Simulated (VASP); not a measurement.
# Ti3Ag (Pm-3m) in VASP: a series of runs

The runs below take Ti3Ag through single point, with PBEsol+D4.

Program: VASP 6.6.1. These are calculated values, not measurements. Logs are shortened: lines on timing, memory, paths and dates and some standing lists are left out, and cuts for length are marked.

## 1. Starting point

The structure is cubic, space group Pm-3m (No. 221). Conventional cell: a = 3.928 Å, b = 3.928 Å, c = 3.928 Å, α = 90.00°, β = 90.00°, γ = 90.00°. Around Ti (site symmetry 4/mmm) lie 8 Ti at 2.78 Å and 4 Ag at 2.78 Å. Ag (site symmetry m-3m) has 12 Ti at 2.78 Å as nearest neighbours.

The cell comes from a database or a generator and needn't be the stable form of this composition.

## 2. Single point, PBEsol+D4

The input, INCAR:

```
SYSTEM = Ti3Ag
PREC = Accurate
ENCUT = 520
EDIFF = 1E-6
ISMEAR = 1
SIGMA = 0.1
LREAL = .FALSE.
LASPH = .TRUE.
NELM = 60
ALGO = Normal
ISIF = 2
LWAVE = .FALSE.
LCHARG = .FALSE.
GGA = PS
IVDW = 13
NBANDS = 32
```

The input, KPOINTS:

```
Automatic mesh
0
G
  6 6 6
  0 0 0
```

The input, POSCAR:

```
Ti3Ag
1.0
    3.9278210500      0.0000000000      0.0000000000
    0.0000000000      3.9278210500      0.0000000000
    0.0000000000      0.0000000000      3.9278210500
Ti Ag
3 1
Direct
    0.5000000000      0.5000000000      0.0000000000
    0.5000000000      0.0000000000      0.5000000000
    0.0000000000      0.5000000000      0.5000000000
    0.0000000000      0.0000000000      0.0000000000
```

Potentials or basis: VASP PAW PBE potentials, release 64 (Ti_sv, Ag).

Started as:

```sh
$ cat potpaw_PBE.64/Ti_sv/POTCAR potpaw_PBE.64/Ag/POTCAR > POTCAR
$ mpirun -np 1 vasp_std > vasp.out
```

OUTCAR:

```text
SYSTEM = Ti3Ag
   PREC = Accurate
   ENCUT = 520
   EDIFF = 1E-6
   ISMEAR = 1
   LREAL = .FALSE.
   LASPH = .TRUE.
   NELM = 60
   ISIF = 2
   GGA = PS
   IVDW = 13

 ion  position               nearest neighbor table
   1  0.500  0.500  0.000-   2 2.78   3 2.78   4 2.78   2 2.78   3 2.78   2 2.78   4 2.78   2 2.78
                             3 2.78   4 2.78   3 2.78   4 2.78
   2  0.500  0.000  0.500-   1 2.78   3 2.78   4 2.78   1 2.78   4 2.78   1 2.78   3 2.78   1 2.78
                             3 2.78   4 2.78   4 2.78   3 2.78
   3  0.000  0.500  0.500-   1 2.78   2 2.78   4 2.78   1 2.78   4 2.78   2 2.78   4 2.78   4 2.78
                             1 2.78   2 2.78   1 2.78   2 2.78
   4  0.000  0.000  0.000-   1 2.78   2 2.78   3 2.78   2 2.78   3 2.78   1 2.78   3 2.78   3 2.78
                             1 2.78   2 2.78   2 2.78   1 2.78

  LATTYP: Found a simple cubic cell.
 ALAT       =     3.9278210500

  Lattice vectors:

 A1 = (   3.9278210500,   0.0000000000,   0.0000000000)
 A2 = (   0.0000000000,   3.9278210500,   0.0000000000)
 A3 = (   0.0000000000,   0.0000000000,   3.9278210500)

Analysis of symmetry for initial positions (statically):
=====================================================================
 Subroutine PRICEL returns:
 Original cell was already a primitive cell.

 Routine SETGRP: Setting up the symmetry group for a
 simple cubic supercell.

 Subroutine GETGRP returns: Found 48 space group operations
 (whereof 48 operations were pure point group operations)
 out of a pool of 48 trial point group operations.

The static configuration has the point symmetry O_h .

Analysis of symmetry for dynamics (positions and initial velocities):
=====================================================================
 Subroutine PRICEL returns:
 Original cell was already a primitive cell.

 Routine SETGRP: Setting up the symmetry group for a
 simple cubic supercell.

 Subroutine GETGRP returns: Found 48 space group operations
 (whereof 48 operations were pure point group operations)
 out of a pool of 48 trial point group operations.

The dynamic configuration has the point symmetry O_h .

 Subroutine INISYM returns: Found 48 space group operations
 (whereof 48 operations are pure point group operations),
 and found     1 'primitive' translations

----------------------------------------------------------------------------------------

                                     Primitive cell

  volume of cell :      60.5976

  direct lattice vectors                    reciprocal lattice vectors
     3.927821050  0.000000000  0.000000000     0.254594083  0.000000000  0.000000000
     0.000000000  3.927821050  0.000000000     0.000000000  0.254594083  0.000000000
[... 92 lines left out ...]
   POTIM  = 0.5000    time-step for ionic-motion
   TEBEG  =    0.0;   TEEND  =   0.0 temperature during run
   PSTRESS=    0.0 pullay stress
   NELECT =      47.0000    total number of electrons
   NUPDOWN=      -1.0000    fix difference up-down
   EMIN   =  10.00;   EMAX   =-10.00  energy-range for DOS
   EFERMI =   0.00;   METHOD = LEGACY
   ISMEAR =     1;   SIGMA  =   0.10  broadening in eV -4-tet -1-fermi 0-gaus
   EFERMI_NEDOS =   21; number of points for ismear=-14 and -15
   IALGO  =     38    algorithm
   IMIX   =      4    mixing-type and parameters
     AMIX     =   0.40;   BMIX     =  1.00
     AMIX_MAG =   1.60;   BMIX_MAG =  1.00
  volume/ion in A,a.u.               =      15.15       102.23
  Fermi-wavevector in a.u.,A,eV,Ry     =   1.504143  2.842418 30.782444  2.262446
  Thomas-Fermi vector in A             =   2.615161
   LORBIT       =      0    0 simple, 1 ext, 2 COOP (PROOUT), +10 PAW based schemes
   GGA     = PS    functional components
   LHFCALC =     F    Hartree Fock is set to
   AEXX    =    0.0000 exact exchange contribution
   IVDW    =    13    specifies the selected vdW correction
   LEPSILON=     F    determine dielectric tensor
   LRPA    =     F    only Hartree local field effects (RPA)
 non-spin polarized calculation
 Methfessel and Paxton  Order N= 1 SIGMA  =   0.10
  energy-cutoff  :      520.00
  volume of cell :       60.60
 maximum number of plane-waves:      1654
 NGX is ok and might be reduce to    30
   NGX = 15   NGY = 15   NGZ = 15

 number of electron      46.9999996 magnetization

 Free energy of the ion-electron system (eV)
  ---------------------------------------------------
  ext. energy  EPLUGINS =         0.00000000
  ---------------------------------------------------
  free energy    TOTEN  =       -27.88559825 eV

  energy without entropy =      -27.88954369  energy(sigma->0) =      -27.88691340

 E-fermi :   9.7667     XC(G=0): -12.5260

 val. band max:        9.7597373825   @ k =   0.0000   0.0000   0.0000
 cond. band min:       9.8172053257   @ k =   0.5000   0.5000   0.3333
 fundamental gap:      0.0574679432
 Fermi energy:         9.7666721993

 k-point     1 :       0.0000    0.0000    0.0000
  band No.  band energies     occupation
      1     -46.5298      2.00000
      2     -46.3172      2.00000
      3     -46.3172      2.00000
      4     -23.1397      2.00000
      5     -23.1397      2.00000
      6     -23.1397      2.00000
[... 689 lines left out ...]
     31      12.3456      0.00000
     32      12.7833      0.00000

------------------------ aborting loop because EDIFF is reached ----------------------------------------

  DFT-D4 for vdW energy calculation

  Edisp (eV):   -0.72074

  FORCE on cell =-STRESS in cart. coord.  units (eV):
  Direction    XX          YY          ZZ          XY          YZ          ZX
  --------------------------------------------------------------------------------------
  -------------------------------------------------------------------------------------
  Total       3.84752     3.84752     3.84752     0.00000     0.00000     0.00000
  in kB     101.72701   101.72701   101.72701     0.00000     0.00000     0.00000
  external pressure =      101.73 kB  Pullay stress =        0.00 kB

 VOLUME and BASIS-vectors are now :
 -----------------------------------------------------------------------------
  energy-cutoff  :      520.00
  volume of cell :       60.60
      direct lattice vectors                 reciprocal lattice vectors
     3.927821050  0.000000000  0.000000000     0.254594083  0.000000000  0.000000000
     0.000000000  3.927821050  0.000000000     0.000000000  0.254594083  0.000000000
     0.000000000  0.000000000  3.927821050     0.000000000  0.000000000  0.254594083

 POSITION                                       TOTAL-FORCE (eV/Angst)
 -----------------------------------------------------------------------------------
      1.96391      1.96391      0.00000         0.000000      0.000000      0.000000
      1.96391      0.00000      1.96391         0.000000      0.000000      0.000000
      0.00000      1.96391      1.96391         0.000000      0.000000      0.000000
      0.00000      0.00000      0.00000         0.000000      0.000000      0.000000
 -----------------------------------------------------------------------------------
    total drift:                                0.000000      0.000000     -0.000000

  FREE ENERGIE OF THE ION-ELECTRON SYSTEM (eV)
  ---------------------------------------------------
  free  energy   TOTEN  =       -28.6063368107 eV

  energy  without entropy=      -28.6102822509  energy(sigma->0) =      -28.60765196
```

OSZICAR:

```text
N       E                     dE             d eps       ncg     rms          rms(c)
DAV:   1     0.577560568242E+03    0.57756E+03   -0.22954E+04  1296   0.180E+03
DAV:   2     0.334031665829E+02   -0.54416E+03   -0.52598E+03  1312   0.532E+02
DAV:   3    -0.267600189379E+02   -0.60163E+02   -0.57721E+02  2120   0.152E+02
DAV:   4    -0.317826421074E+02   -0.50226E+01   -0.49573E+01  1840   0.424E+01
DAV:   5    -0.319895956953E+02   -0.20695E+00   -0.20687E+00  1800   0.734E+00    0.189E+01
DAV:   6    -0.280032602192E+02    0.39863E+01   -0.14719E+01  1352   0.322E+01    0.686E+00
DAV:   7    -0.279094644349E+02    0.93796E-01   -0.25028E+00  1840   0.115E+01    0.291E+00
DAV:   8    -0.278708462477E+02    0.38618E-01   -0.27383E-01  1536   0.425E+00    0.217E+00
DAV:   9    -0.278890320995E+02   -0.18186E-01   -0.13790E-01  1576   0.323E+00    0.444E-01
DAV:  10    -0.278850612593E+02    0.39708E-02   -0.21747E-02  1720   0.133E+00    0.131E-01
DAV:  11    -0.278856382060E+02   -0.57695E-03   -0.25627E-03  1872   0.275E-01    0.652E-02
DAV:  12    -0.278856045696E+02    0.33636E-04   -0.24725E-04  1736   0.104E-01    0.284E-02
DAV:  13    -0.278855988742E+02    0.56954E-05   -0.22865E-05  1664   0.323E-02    0.651E-03
DAV:  14    -0.278855977845E+02    0.10896E-05   -0.37361E-06  1256   0.164E-02    0.340E-03
DAV:  15    -0.278855982485E+02   -0.46396E-06   -0.29457E-07   920   0.508E-03
   1 F= -.28606337E+02 E0= -.28607652E+02  d E =0.394544E-02
```

stdout:

```text
POSCAR found type information on POSCAR TiAg
 POSCAR found :  2 types and       4 ions
 scaLAPACK will be used
 -----------------------------------------------------------------------------
|                                                                             |
|                                                                             |
|     You enforced a specific xc type in the INCAR file but a different       |
|     I HOPE YOU KNOW WHAT YOU ARE DOING!                                     |
|                                                                             |
 -----------------------------------------------------------------------------

 LDA part: xc-table for (Slater+PW92), standard interpolation
 POSCAR, INCAR and KPOINTS ok, starting setup
 FFT: planning ... GRIDC
 FFT: planning ... GRID_SOFT
 FFT: planning ... GRID
 WAVECAR not read
 entering main loop
```

It took 50 s on 1 thread of Intel Xeon Platinum 8375C at 2.90GHz (Ice Lake), shared host; peak memory 0.18 GiB.

What came out:

* Free energy: -28.6063 eV
* Pressure: 10.2 GPa
* Band gap on the k mesh: none (metal or under the smearing width)
* Dispersion energy per atom: -0.180 eV

Caveat: the PAW data sets were made with another functional, which shifts forces and pressure a little; pairwise dispersion overbinds metals, which lowers pressure and volume.

## 3. Single point, PBEsol+D4

This run uses another cell than the first one, of 15.84 Å³/atom, 1.045 times its volume.

The input, INCAR:

```
SYSTEM = Ti3Ag
PREC = Accurate
ENCUT = 520
EDIFF = 1E-7
ISMEAR = 1
SIGMA = 0.1
LREAL = .False.
LASPH = .True.
NELM = 60
ALGO = Normal
ISIF = 2
LWAVE = .False.
LCHARG = .False.
GGA = PS
IVDW = 13
NBANDS = 32
```

The input, KPOINTS:

```
Automatic mesh
0
Gamma
  6 6 6
  0 0 0
```

The input, POSCAR:

```
Ti3Ag
1.0
    3.9864538890      0.0000000000      0.0000000000
    0.0000000000      3.9864538890      0.0000000000
    0.0000000000      0.0000000000      3.9864538890
Ti Ag
3 1
Direct
    0.5000000000      0.5000000000      0.0000000000
    0.5000000000      0.0000000000      0.5000000000
    0.0000000000      0.5000000000      0.5000000000
    0.0000000000      0.0000000000      0.0000000000
```

Potentials or basis: VASP PAW PBE potentials, release 64 (Ti_sv, Ag).

Started as:

```sh
$ cat potpaw_PBE.64/Ti_sv/POTCAR potpaw_PBE.64/Ag/POTCAR > POTCAR
$ mpirun -np 1 vasp_std > vasp.out
```

Run time: 66 s. Hardware: 1 thread of Intel Xeon Platinum 8375C at 2.90GHz (Ice Lake), shared host; peak memory 0.18 GiB.

Results (log left out):

* Free energy: -28.7203 eV
* Pressure: 3.2 GPa
* Band gap on the k mesh: none (metal or under the smearing width)
* Dispersion energy per atom: -0.173 eV

Levels at points of the mesh, in eV from the Fermi level:
```csv
k point,band 21,band 22,band 23,band 24,band 25,band 26
"(0.00, 0.00, 0.00)",-0.59,-0.59,-0.03,-0.03,2.53,2.53
"(0.50, 0.00, 0.00)",-0.73,-0.69,-0.69,0.90,0.90,0.94
"(0.50, 0.50, 0.00)",-1.16,-0.79,-0.37,-0.15,-0.15,1.16
"(0.50, 0.50, 0.50)",-1.09,0.25,0.25,0.25,0.73,0.73
```

Caveat: the PAW data sets were made with another functional, which shifts forces and pressure a little; pairwise dispersion overbinds metals, which lowers pressure and volume.
